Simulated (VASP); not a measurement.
# Al2Pd (Fm-3m) in VASP: further runs

The runs below take Al2Pd through single point, relaxation of cell and atoms, with PBEsol.

All numbers are computed with VASP 6.6.1; they aren't measurements. Logs are shortened: lines on timing, memory, paths and dates and some standing lists are left out, and cuts for length are marked.

### 1 The cell of the first run

Symmetry: Fm-3m, No. 225, cubic system. Conventional cell: a = 5.644 Å, b = 5.644 Å, c = 5.644 Å, α = 90.00°, β = 90.00°, γ = 90.00°. Al (site symmetry -43m) has 4 Pd at 2.44 Å and 6 Al at 2.82 Å within 3.2 Å. Within 3.2 Å of Pd (site symmetry m-3m) lie 8 Al at 2.44 Å.

### 2 Single point, PBEsol

File INCAR:

```
SYSTEM = Al2Pd
PREC     = Accurate       ! precision mode
ENCUT    = 520            ! plane-wave cutoff, eV
EDIFF    = 1E-6           ! SCF threshold, eV
ISMEAR   = -1             ! smearing method
SIGMA    = 0.1            ! smearing width, eV
LREAL    = .False.        ! projectors in reciprocal space
LASPH    = .True.         ! aspherical terms in the spheres
NELM     = 60             ! most SCF steps
ALGO     = Normal         ! electronic algorithm
ISIF     = 2              ! what is computed and relaxed
LWAVE    = .False.        ! write WAVECAR
LCHARG   = .False.        ! write CHGCAR
GGA      = PS             ! functional
NBANDS   = 15             ! bands
```

File KPOINTS:

```
Automatic mesh
0
Gamma
  8 8 8
  0 0 0
```

File POSCAR:

```
Al2Pd
1.0
    0.0000000000      2.8221690951      2.8221690951
    2.8221690951      0.0000000000      2.8221690951
    2.8221690951      2.8221690951      0.0000000000
Al Pd
2 1
Direct
    0.2500000000      0.2500000000      0.2500000000
    0.7500000000      0.7500000000      0.7500000000
    0.0000000000      0.0000000000      0.0000000000
```

Potentials or basis: VASP PAW PBE potentials, release 64 (Al, Pd).

The run is started by

```console
> cat potpaw_PBE.64/Al/POTCAR potpaw_PBE.64/Pd/POTCAR > POTCAR
> mpirun -np 1 vasp_std > vasp.out
```

OUTCAR:

```text
SYSTEM = Al2Pd
   PREC = Accurate
   ENCUT = 520
   EDIFF = 1E-6
   ISMEAR = -1
   LREAL = .False.
   LASPH = .True.
   NELM = 60
   ISIF = 2
   GGA = PS

 ion  position               nearest neighbor table
   1  0.250  0.250  0.250-   3 2.44   3 2.44   3 2.44   3 2.44   2 2.82   2 2.82   2 2.82   2 2.82
                             2 2.82   2 2.82
   2  0.750  0.750  0.750-   3 2.44   3 2.44   3 2.44   3 2.44   1 2.82   1 2.82   1 2.82   1 2.82
                             1 2.82   1 2.82
   3  0.000  0.000  0.000-   2 2.44   2 2.44   2 2.44   1 2.44   2 2.44   1 2.44   1 2.44   1 2.44

  LATTYP: Found a face centered cubic cell.
 ALAT       =     5.6443381902

  Lattice vectors:

 A1 = (   0.0000000000,   2.8221690951,   2.8221690951)
 A2 = (   2.8221690951,   0.0000000000,   2.8221690951)
 A3 = (   2.8221690951,   2.8221690951,   0.0000000000)

Analysis of symmetry for initial positions (statically):
=====================================================================
 Subroutine PRICEL returns:
 Original cell was already a primitive cell.

 Routine SETGRP: Setting up the symmetry group for a
 face centered cubic supercell.

 Subroutine GETGRP returns: Found 48 space group operations
 (whereof 48 operations were pure point group operations)
 out of a pool of 48 trial point group operations.

The static configuration has the point symmetry O_h .

Analysis of symmetry for dynamics (positions and initial velocities):
=====================================================================
 Subroutine PRICEL returns:
 Original cell was already a primitive cell.

 Routine SETGRP: Setting up the symmetry group for a
 face centered cubic supercell.

 Subroutine GETGRP returns: Found 48 space group operations
 (whereof 48 operations were pure point group operations)
 out of a pool of 48 trial point group operations.

The dynamic configuration has the point symmetry O_h .

 Subroutine INISYM returns: Found 48 space group operations
 (whereof 48 operations are pure point group operations),
 and found     1 'primitive' translations

----------------------------------------------------------------------------------------

                                     Primitive cell

  volume of cell :      44.9551

  direct lattice vectors                    reciprocal lattice vectors
     0.000000000  2.822169095  2.822169095    -0.177168689  0.177168689  0.177168689
     2.822169095  0.000000000  2.822169095     0.177168689 -0.177168689  0.177168689
     2.822169095  2.822169095  0.000000000     0.177168689  0.177168689 -0.177168689

  length of vectors
     3.991149810  3.991149810  3.991149810     0.306865172  0.306865172  0.306865172

  position of ions in fractional coordinates (direct lattice)
     0.250000000  0.250000000  0.250000000
     0.750000000  0.750000000  0.750000000
     0.000000000  0.000000000  0.000000000

  ion indices of the primitive-cell ions
   primitive index   ion index
                 1           1
                 2           2
                 3           3

----------------------------------------------------------------------------------------

 KPOINTS: Automatic mesh

Automatic generation of k-mesh.
 Grid dimensions read from file:
 generate k-points for:    8    8    8

 Generating k-lattice:

  Cartesian coordinates                     Fractional coordinates (reciprocal lattice)
    -0.022146086  0.022146086  0.022146086     0.125000000  0.000000000  0.000000000
     0.022146086 -0.022146086  0.022146086     0.000000000  0.125000000  0.000000000
     0.022146086  0.022146086 -0.022146086     0.000000000  0.000000000  0.125000000

  Length of vectors
     0.038358146  0.038358146  0.038358146

  Shift w.r.t. Gamma in fractional coordinates (k-lattice)
     0.000000000  0.000000000  0.000000000

 Subroutine IBZKPT returns following result:
 ===========================================

 Found     29 irreducible k-points:

 Following reciprocal coordinates:
            Coordinates               Weight
  0.000000  0.000000  0.000000      1.000000
  0.125000  0.000000  0.000000      8.000000
  0.250000  0.000000  0.000000      8.000000
  0.375000  0.000000  0.000000      8.000000
  0.500000  0.000000  0.000000      4.000000
  0.125000  0.125000  0.000000      6.000000
[... 16 lines left out ...]
  0.500000  0.250000  0.125000     48.000000
 -0.375000  0.250000  0.125000     24.000000
 [... further k-points ...]
   k-points           NKPTS =     29   k-points in BZ     NKDIM =     29   number of bands    NBANDS=     15
   number of dos      NEDOS =    301   number of ions     NIONS =      3
   total plane-waves  NPLWV =  27000
   dimension x,y,z NGX =    30 NGY =   30 NGZ =   30
   dimension x,y,z NGXF=    60 NGYF=   60 NGZF=   60
   ions per type =               2   1
   NGX,Y,Z   is equivalent  to a cutoff of  12.50, 12.50, 12.50 a.u.
   NGXF,Y,Z  is equivalent  to a cutoff of  24.99, 24.99, 24.99 a.u.
 SYSTEM =  Al2Pd
   PREC   = accura    normal or accurate (medium, high low for compatibility)
   ISTART =      0    job   : 0-new  1-cont  2-samecut
   ICHARG =      2    charge: 1-file 2-atom 10-const
   ISPIN  =      1    spin polarized calculation?
   LNONCOLLINEAR =      F non collinear calculations
   LSORBIT =      F    spin-orbit coupling
   LASPH  =      T    aspherical Exc in radial PAW
   ENCUT  =  520.0 eV  38.22 Ry    6.18 a.u.   7.42  7.42  7.42*2*pi/ulx,y,z
   NELM   =     60;   NELMIN=  2; NELMDL= -5     # of ELM steps
   EDIFF  = 0.1E-05   stopping-criterion for ELM
   LREAL  =      F    real-space projection
   EDIFFG = 0.1E-04   stopping-criterion for IOM
   NSW    =      0    number of steps for IOM
   IBRION =     -1    ionic relax: 0-MD 1-quasi-New 2-CG
   NFREE  =      0    steps in history (QN), initial steepest desc. (CG)
   ISIF   =      2    stress and relaxation
   ISYM   =      2    0-nonsym 1-usesym 2-fastsym
   POTIM  = 0.5000    time-step for ionic-motion
   TEBEG  =    0.0;   TEEND  =   0.0 temperature during run
   PSTRESS=    0.0 pullay stress
   NELECT =      16.0000    total number of electrons
   NUPDOWN=      -1.0000    fix difference up-down
   EMIN   =  10.00;   EMAX   =-10.00  energy-range for DOS
   EFERMI =   0.00;   METHOD = LEGACY
   ISMEAR =    -1;   SIGMA  =   0.10  broadening in eV -4-tet -1-fermi 0-gaus
   EFERMI_NEDOS =   21; number of points for ismear=-14 and -15
   IALGO  =     38    algorithm
   IMIX   =      4    mixing-type and parameters
     AMIX     =   0.40;   BMIX     =  1.00
     AMIX_MAG =   1.60;   BMIX_MAG =  1.00
  volume/ion in A,a.u.               =      14.99       101.12
  Fermi-wavevector in a.u.,A,eV,Ry     =   1.160170  2.192404 18.313380  1.345995
  Thomas-Fermi vector in A             =   2.296756
   LORBIT       =      0    0 simple, 1 ext, 2 COOP (PROOUT), +10 PAW based schemes
   GGA     = PS    functional components
   LHFCALC =     F    Hartree Fock is set to
   AEXX    =    0.0000 exact exchange contribution
   IVDW    =     0    specifies the selected vdW correction
   LEPSILON=     F    determine dielectric tensor
   LRPA    =     F    only Hartree local field effects (RPA)
 non-spin polarized calculation
  energy-cutoff  :      520.00
  volume of cell :       44.96
 maximum number of plane-waves:      1243
 NGX is ok and might be reduce to    30
   NGX = 15   NGY = 15   NGZ = 15

 number of electron      15.9999996 magnetization

 Free energy of the ion-electron system (eV)
  ---------------------------------------------------
  ext. energy  EPLUGINS =         0.00000000
  ---------------------------------------------------
  free energy    TOTEN  =       -15.65659558 eV

  energy without entropy =      -15.61998089  energy(sigma->0) =      -15.63828824

 E-fermi :   9.2128     XC(G=0): -11.3300

 val. band max:        9.2105234572   @ k =  -0.3750   0.2500   0.1250
 cond. band min:       9.2155940158   @ k =   0.2500   0.1250   0.0000
 fundamental gap:      0.0050705586
 Fermi energy:         9.2127646378

 k-point     1 :       0.0000    0.0000    0.0000
  band No.  band energies     occupation
      1      -1.2723      2.00000
      2       3.6434      2.00000
      3       3.6434      2.00000
      4       3.6434      2.00000
      5       4.8864      2.00000
      6       4.8864      2.00000
      7      13.2800      0.00000
      8      13.2800      0.00000
      9      13.2800      0.00000
     10      13.5263      0.00000
     11      14.4001      0.00000
     12      14.4001      0.00000
     13      14.4001      0.00000
     14      16.2929      0.00000
     15      16.2929      0.00000

 k-point     2 :       0.1250    0.0000    0.0000
  band No.  band energies     occupation
      1      -1.0426      2.00000
      2       3.5424      2.00000
      3       3.7108      2.00000
      4       3.7108      2.00000
      5       4.8661      2.00000
      6       4.8661      2.00000
      7      10.9838      0.00000
      8      12.6214      0.00000
      9      12.6214      0.00000
     10      13.6545      0.00000
     11      15.2363      0.00000
     12      15.2363      0.00000
     13      15.5188      0.00000
     14      15.5188      0.00000
     15      15.6981      0.00000

 k-point     3 :       0.2500    0.0000    0.0000
  band No.  band energies     occupation
      1      -0.3796      2.00000
      2       3.2936      2.00000
      3       3.8477      2.00000
      4       3.8477      2.00000
      5       4.8739      2.00000
      6       4.8739      2.00000
      7       8.3694      1.99957
      8      11.6438      0.00000
      9      11.6438      0.00000
     10      13.7722      0.00000
     11      14.6354      0.00000
     12      14.6354      0.00000
     13      15.5167      0.00000
     14      16.7423      0.00000
     15      16.7423      0.00000
[... 343 lines left out ...]
 k-point    23 :       0.5000    0.2500    0.1250
  band No.  band energies     occupation
      1       1.1634      2.00000
      2       2.9329      2.00000
      3       3.8082      2.00000
      4       4.2454      2.00000
      5       4.7883      2.00000
      6       5.1575      2.00000
      7       6.4260      2.00000
      8       8.2548      1.99986
      9       9.7379      0.01043
     10      13.2676      0.00000
     11      14.4551      0.00000
     12      15.8360      0.00000
     13      17.1224      0.00000
     14      18.1078      0.00000
     15      19.5660      0.00000

 k-point    24 :      -0.3750    0.2500    0.1250
  band No.  band energies     occupation
      1       1.8661      2.00000
      2       2.7303      2.00000
      3       3.7421      2.00000
      4       4.2624      2.00000
      5       4.8890      2.00000
      6       5.3180      2.00000
      7       5.4262      2.00000
      8       8.2336      1.99989
      9       9.2105      1.01121
     10      13.1142      0.00000
     11      14.4850      0.00000
     12      16.8977      0.00000
     13      17.1525      0.00000
     14      18.1595      0.00000
     15      18.9372      0.00000

 [... further k-points ...]
[... 5 lines left out ...]
  --------------------------------------------------------------------------------------
  -------------------------------------------------------------------------------------
  Total        5.6513763      5.6513763      5.6513763      0.0000000     -0.0000000      0.0000000
  in kB      201.4121756    201.4121756    201.4121756      0.0000000     -0.0000000      0.0000000
  external PRESSURE =     201.4121756 kB  Pullay stress =       0.0000000 kB

 VOLUME and BASIS-vectors are now :
 -----------------------------------------------------------------------------
  energy-cutoff  :      520.00
  volume of cell :       44.96
      direct lattice vectors                 reciprocal lattice vectors
     0.000000000  2.822169095  2.822169095    -0.177168689  0.177168689  0.177168689
     2.822169095  0.000000000  2.822169095     0.177168689 -0.177168689  0.177168689
     2.822169095  2.822169095  0.000000000     0.177168689  0.177168689 -0.177168689

 POSITION                                       TOTAL-FORCE (eV/Angst)
 -----------------------------------------------------------------------------------
      1.41108      1.41108      1.41108        -0.000000     -0.000000     -0.000000
      4.23325      4.23325      4.23325        -0.000000      0.000000      0.000000
      0.00000      0.00000      0.00000         0.000000      0.000000      0.000000
 -----------------------------------------------------------------------------------
    total drift:                                0.000000     -0.000000     -0.000000

  FREE ENERGIE OF THE ION-ELECTRON SYSTEM (eV)
  ---------------------------------------------------
  free  energy   TOTEN  =       -15.6565955820 eV

  energy  without entropy=      -15.6199808949  energy(sigma->0) =      -15.63828824
```

It took 16 s on 1 thread of Intel Xeon Platinum 8488C (Sapphire Rapids), shared host; peak memory 0.17 GiB.

Results:

```yaml
Free_energy: -15.6566 eV
Pressure: 20.1 GPa
Band_gap_on_the_k_mesh: zero (bands 8 and 9 overlap by 5.76 eV)
```

Levels at points of the mesh, in eV from the Fermi level:
```tsv
k point	band 6	band 7	band 8	band 9	band 10	band 11
(0.00, 0.00, 0.00)	-4.33	4.07	4.07	4.07	4.31	5.19
(0.50, 0.00, 0.00)	-4.12	-3.80	1.23	1.23	4.17	4.83
(0.50, 0.50, 0.00)	-3.85	-3.13	-1.70	-1.70	2.96	3.18
```

Caveat: the PAW data sets were made with another functional, which shifts forces and pressure a little.

### 3 Single point, PBEsol

This run uses another cell than the first one, of 15.84 Å³/atom.

File INCAR:

```
PREC = Accurate ; ENCUT = 520
EDIFF = 1E-6 ; ISMEAR = -1
SIGMA = 0.1 ; LREAL = False
LASPH = True ; NELM = 80
ALGO = Normal ; ISIF = 2
LWAVE = False ; LCHARG = False
GGA = PS ; NBANDS = 15
```

File KPOINTS:

```
regular mesh
0
Gamma
  8 8 8
```

File POSCAR:

```
Al2Pd
1.0
    0.0000000000      2.8747055850      2.8747055850
    2.8747055850      0.0000000000      2.8747055850
    2.8747055850      2.8747055850      0.0000000000
Al Pd
2 1
Direct
    0.2500000000      0.2500000000      0.2500000000
    0.7500000000      0.7500000000      0.7500000000
    0.0000000000      0.0000000000      0.0000000000
```

Potentials or basis: VASP PAW PBE potentials, release 64 (Al, Pd).

The run is started by

```console
> cat potpaw_PBE.64/Al/POTCAR potpaw_PBE.64/Pd/POTCAR > POTCAR
> mpirun -np 1 vasp_std > vasp.out
```

Wall time 16 s (1 thread of Intel Xeon Platinum 8488C (Sapphire Rapids), shared host); peak memory 0.17 GiB.

Results (log left out):

```yaml
Free_energy: -15.8944 eV
Pressure: 10.1 GPa
Band_gap_on_the_k_mesh: zero (bands 8 and 9 overlap by 5.64 eV)
```

Levels at points of the mesh, in eV from the Fermi level:
```csv
k point,band 4,band 5,band 6,band 7,band 8,band 9,band 10,band 11,band 12,band 13
"(0.00, 0.00, 0.00)",-5.25,-4.06,-4.06,3.83,4.04,4.04,4.04,4.91,4.91,4.91
"(0.50, 0.00, 0.00)",-4.97,-3.88,-3.88,-3.62,1.22,1.22,4.05,4.64,4.64,6.11
"(0.50, 0.50, 0.00)",-4.14,-4.14,-3.63,-2.99,-1.59,-1.59,2.62,3.14,8.40,11.34
```

Caveat: the PAW data sets were made with another functional, which shifts forces and pressure a little.

[end of part 1 of 3]
